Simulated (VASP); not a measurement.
# TlBiS2: input slips in a band-gap run and what they do, part 2 of 2

Aim: see how common mistakes in a band-structure run show up, on TlBiS2. The starting structure is a measured crystal structure from the Crystallography Open Database. The atoms were first relaxed with LDA in that cell, in a run that isn't shown, and the relaxed structure is the one below.

VASP 6.6.1.

Results so far: reference 0.188 eV; one electron missing no gap to read.

## 5. Bands with a cutoff far too low

Level of this step: LDA; plane waves and PAW (Bi_d, Tl_d, S) (VASP).

A slip made on purpose: a cutoff far too low. Against step 2 the input has ENCUT = 120 (also changed: NELM).

Contents of INCAR:

```
SYSTEM = TlBiS2
PREC = Accurate
ENCUT = 120
EDIFF = 1E-06
NELM = 60
ISMEAR = 0
SIGMA = 0.03
LREAL = .FALSE.
ALGO = Normal
GGA = CA
NBANDS = 34
LORBIT = 11
LWAVE = .FALSE.
LCHARG = .FALSE.
KPAR = 8
LASPH = .TRUE.
```

Contents of POSCAR:

```
TlBiS2
1.0
   -4.1041000000      0.0000000000      0.0000000000
    2.0520500000     -3.5542548597      0.0000000000
    2.0520500000      1.1847516199      7.2906666667
Bi Tl S
1 1 2
Direct
    0.0000000000      0.0000000000      0.0000000000
    0.0000000000      0.5000000000      0.5000000000
    0.4764595997      0.7382297998      0.2146893995
    0.5235404003      0.2617702002      0.7853106005
```

Contents of KPOINTS:

```
Automatic mesh
0
Gamma
6 6 6
0 0 0
```

Contents of KPOINTS_OPT:

```
Line mode
10
Line-mode
Reciprocal
  0.00000000   0.00000000   0.00000000 GAMMA
  0.00000000  -0.50000000   0.00000000 L

  0.00000000  -0.50000000   0.00000000 L
 -0.36854275  -0.31572862   0.18427138 B1

 -0.31572862  -0.31572862  -0.18427138 B
  0.00000000   0.00000000  -0.50000000 Z

  0.00000000   0.00000000  -0.50000000 Z
  0.00000000   0.00000000   0.00000000 GAMMA

  0.00000000   0.00000000   0.00000000 GAMMA
 -0.34213569  -0.34213569   0.34213569 X

 -0.34213569  -0.31572862   0.00000000 Q
 -0.50000000   0.00000000   0.00000000 F

 -0.50000000   0.00000000   0.00000000 F
 -0.47359293   0.00000000  -0.18427138 P1

 -0.47359293   0.00000000  -0.18427138 P1
  0.00000000   0.00000000  -0.50000000 Z

  0.00000000  -0.50000000   0.00000000 L
  0.00000000  -0.47359293  -0.34213569 P
```

The projector-augmented-wave data sets are Bi_d, Tl_d and S (LDA family, release 64).

On the command line:

```sh
> mpirun -np 8 vasp_std
```

Log:

```text
[... set-up lines as in an earlier step ...]
 entering main loop
       N       E                     dE             d eps       ncg     rms          rms(c)
DAV:   1     0.115425983944E+03    0.11543E+03   -0.93402E+03  2706   0.332E+02
DAV:   2     0.198585112412E+02   -0.95567E+02   -0.93384E+02  2558   0.124E+02
DAV:   3     0.177993041302E+02   -0.20592E+01   -0.20522E+01  2610   0.169E+01
DAV:   4     0.177936355652E+02   -0.56686E-02   -0.56678E-02  2566   0.970E-01
[...]
DAV:  11     0.291962466201E+02    0.56812E-06   -0.16861E-04  2548   0.517E-02    0.365E-02
DAV:  12     0.291962508492E+02    0.42291E-05   -0.16632E-05  2442   0.155E-02    0.157E-02
DAV:  13     0.291962515121E+02    0.66287E-06   -0.16007E-06  2006   0.444E-03
   1 F= 0.29196252E+02 E0= 0.29196252E+02  d E =-.740211E-07
 Start KPOINTS_OPT (optional k-point list driver)
k-point batch [1-32\90]
       N       E                     dE             ncg
DAV:   1    -0.517451969137E+04   -0.18265E+05     2824
DAV:   2    -0.843112780234E+04   -0.32566E+04     2544
DAV:   3    -0.850652881029E+04   -0.75401E+02     2544
DAV:   4    -0.850679568840E+04   -0.26688E+00     2558
DAV:   5    -0.850679691953E+04   -0.12311E-02     2596
DAV:   6    -0.850679692850E+04   -0.89677E-05     2376
DAV:   7    -0.850679692859E+04   -0.96597E-07     1918
[...]
k-point batch [65-90\90]
       N       E                     dE             ncg
DAV:   1    -0.676826311408E+03   -0.16954E+05     2248
DAV:   2    -0.331180961079E+04   -0.26350E+04     2072
DAV:   3    -0.337177201064E+04   -0.59962E+02     2150
DAV:   4    -0.337197448907E+04   -0.20248E+00     2096
DAV:   5    -0.337197538510E+04   -0.89602E-03     2108
DAV:   6    -0.337197539084E+04   -0.57478E-05     1960
DAV:   7    -0.337197539091E+04   -0.70533E-07     1550
```

Wall time 4.4 s (8 MPI ranks of Intel Xeon 6975P-C (Granite Rapids), shared host); peak memory 1.1 GiB; 26 s of CPU time.

OUTCAR, selected parts (step 5):

```text
  Total     -352.7829625   -352.7829625   -352.5174285      0.0000000     -0.0000000      0.0000000
  in kB    -5314.7696060  -5314.7696061  -5310.7692656      0.0000000     -0.0000000      0.0000000
  external PRESSURE =   -5313.4361592 kB  Pullay stress =       0.0000000 kB

 POSITION                                       TOTAL-FORCE (eV/Angst)
 -----------------------------------------------------------------------------------
      0.00000      0.00000      0.00000         0.000000     -0.000000      0.000000
      2.05205     -1.18475      3.64533         0.000000      0.000000      0.000000
     -0.00000     -2.36950      1.56523         0.000000     -0.000000     -0.511278
      0.00000     -0.00000      5.72544        -0.000000      0.000000      0.511278
 -----------------------------------------------------------------------------------
    total drift:                                0.000000     -0.000000      0.000000

  FREE ENERGIE OF THE ION-ELECTRON SYSTEM (eV)
  ---------------------------------------------------
  free  energy   TOTEN  =        29.1962515121 eV

  energy  without entropy=       29.1962515861  energy(sigma->0) =       29.19625155

[... 1 part as in an earlier step ...]

[... 2 further parts left out ...]
[key lines of the parts left out:]
E-fermi :   5.0424
```

With a cutoff far too low the gap is 0.166 eV, -0.022 eV from the reference.

## 6. Bands with no empty bands

A slip made on purpose: no empty bands. Against step 2 the input has NBANDS = 20 and no band path (also changed: NELM).

Changes to INCAR since step 5:

```diff
@@ -2,3 +2,3 @@
 PREC = Accurate
-ENCUT = 120
+ENCUT = 350
 EDIFF = 1E-06
@@ -10,3 +10,3 @@
 GGA = CA
-NBANDS = 34
+NBANDS = 20
 LORBIT = 11
```

POSCAR is that of step 5.

KPOINTS is that of step 5.

On the command line:

```sh
> mpirun -np 8 vasp_std
```

Log:

```text
[... set-up lines as in an earlier step ...]
 entering main loop
       N       E                     dE             d eps       ncg     rms          rms(c)
DAV:   1     0.304353765740E+03    0.30435E+03   -0.16339E+04  1280   0.149E+03
DAV:   2     0.164564886831E+02   -0.28790E+03   -0.28790E+03  1380   0.411E+02
DAV:   3    -0.173936010465E+02   -0.33850E+02   -0.33850E+02  1568   0.132E+02
DAV:   4    -0.192517208976E+02   -0.18581E+01   -0.18581E+01  1380   0.274E+01
[...]
DAV:  18    -0.184358202515E+02   -0.16125E-05   -0.16122E-05   652   0.156E-03    0.784E-04
DAV:  19    -0.184358214812E+02   -0.12296E-05   -0.12327E-05   652   0.108E-03    0.707E-04
DAV:  20    -0.184358224244E+02   -0.94321E-06   -0.94297E-06   652   0.919E-04
 -----------------------------------------------------------------------------
|                                                                             |
|           W    W    AA    RRRRR   N    N  II  N    N   GGGG   !!!           |
|           W    W   A  A   R    R  NN   N  II  NN   N  G    G  !!!           |
|           W    W  A    A  R    R  N N  N  II  N N  N  G       !!!           |
|           W WW W  AAAAAA  RRRRR   N  N N  II  N  N N  G  GGG   !            |
|           WW  WW  A    A  R   R   N   NN  II  N   NN  G    G                |
|           W    W  A    A  R    R  N    N  II  N    N   GGGG   !!!           |
|                                                                             |
|     Your highest band is occupied at some k-points! Unless you are          |
|     performing a calculation for an insulator or semiconductor, without     |
|     unoccupied bands, you have included TOO FEW BANDS!! Please increase     |
|     the parameter NBANDS in file INCAR to ensure that the highest band      |
|     is unoccupied at all k-points. It is always recommended to include      |
|     a few unoccupied bands to accelerate the convergence of                 |
|     molecular-dynamics runs (even for insulators or semiconductors),        |
|     since the presence of unoccupied bands improves wavefunction            |
|     prediction and helps to suppress 'band-crossings'.                      |
|                                                                             |
 -----------------------------------------------------------------------------

   1 F= -.18435822E+02 E0= -.18435822E+02  d E =-.182665E-13
```

Wall time 9 s (8 MPI ranks); peak memory 1.6 GiB; 62 s of CPU time.

OUTCAR, selected parts (step 6):

```text
  Total       -1.7340267     -1.7340267     -1.9224744      0.0000000      0.0000000      0.0000000
  in kB      -26.1235750    -26.1235750    -28.9625905      0.0000000      0.0000000      0.0000000
  external PRESSURE =     -27.0699135 kB  Pullay stress =       0.0000000 kB

 POSITION                                       TOTAL-FORCE (eV/Angst)
 -----------------------------------------------------------------------------------
      0.00000      0.00000      0.00000         0.000000      0.000000     -0.000000
      2.05205     -1.18475      3.64533         0.000000     -0.000000     -0.000000
     -0.00000     -2.36950      1.56523        -0.000000     -0.000000     -0.000127
      0.00000     -0.00000      5.72544        -0.000000      0.000000      0.000127
 -----------------------------------------------------------------------------------
    total drift:                                0.000000     -0.000000      0.000000

  FREE ENERGIE OF THE ION-ELECTRON SYSTEM (eV)
  ---------------------------------------------------
  free  energy   TOTEN  =       -18.4358224244 eV

  energy  without entropy=      -18.4358224244  energy(sigma->0) =      -18.43582242

[... 1 part as in an earlier step ...]

[... 2 further parts left out ...]
[key lines of the parts left out:]
E-fermi :   5.3613
```

The run converges, yet it holds no empty band, so no gap can be read from it.

## 7. The runs compared

| run | ended | gap (eV) | change (eV) | core minutes |
| --- | --- | --- | --- | --- |
| reference | converged | 0.188 | - | 3.07 |
| a fixed density without a density file | stopped by VASP | - | - | 0.96 |
| one electron missing | converged | none | - | 3.07 |
| a cutoff far too low | converged | 0.166 | -0.022 | 0.587 |
| no empty bands | converged | - | - | 1.2 |

Core minutes are wall time times ranks of the run shown, on a shared host.

## 8. What came out

| Property | Result |
| --- | --- |
| reference gap | 0.188 eV |
| gap with one electron missing | none to read from the occupations |
| gap with a cutoff far too low | 0.166 eV |
| run with a fixed density without a density file | stopped by VASP |
| run with no empty bands | converged |

VASP stopped by itself in the run with a fixed density without a density file. The run without empty bands converged, and still can't show a gap. Finished, but with signs in the output that stand out against the reference: one electron missing, with no gap to read, since by its occupations the run counts as a metal (its levels may still leave one) (signs: a warning on the charge density, a stress of up to 22.6 GPa and forces of up to 0.21 eV/Å); a cutoff far too low, with the gap changed by -0.02 eV (signs: a stress of up to 531.5 GPa and forces of up to 0.51 eV/Å). Further runs on this material are not shown.

[Lines on the potential files, build, host, timing and source positions are cut from VASP's logs without a mark.]

[Logs are printed without paths, hosts, clocks, repeated set-up lines and the standing remarks that a program may print on its own settings, such as how far it seeks lower states.]

[Hosts, paths, dates, database ids (printed as entryN), source tags and the programs' standing remarks are cut or masked in the printed files.]
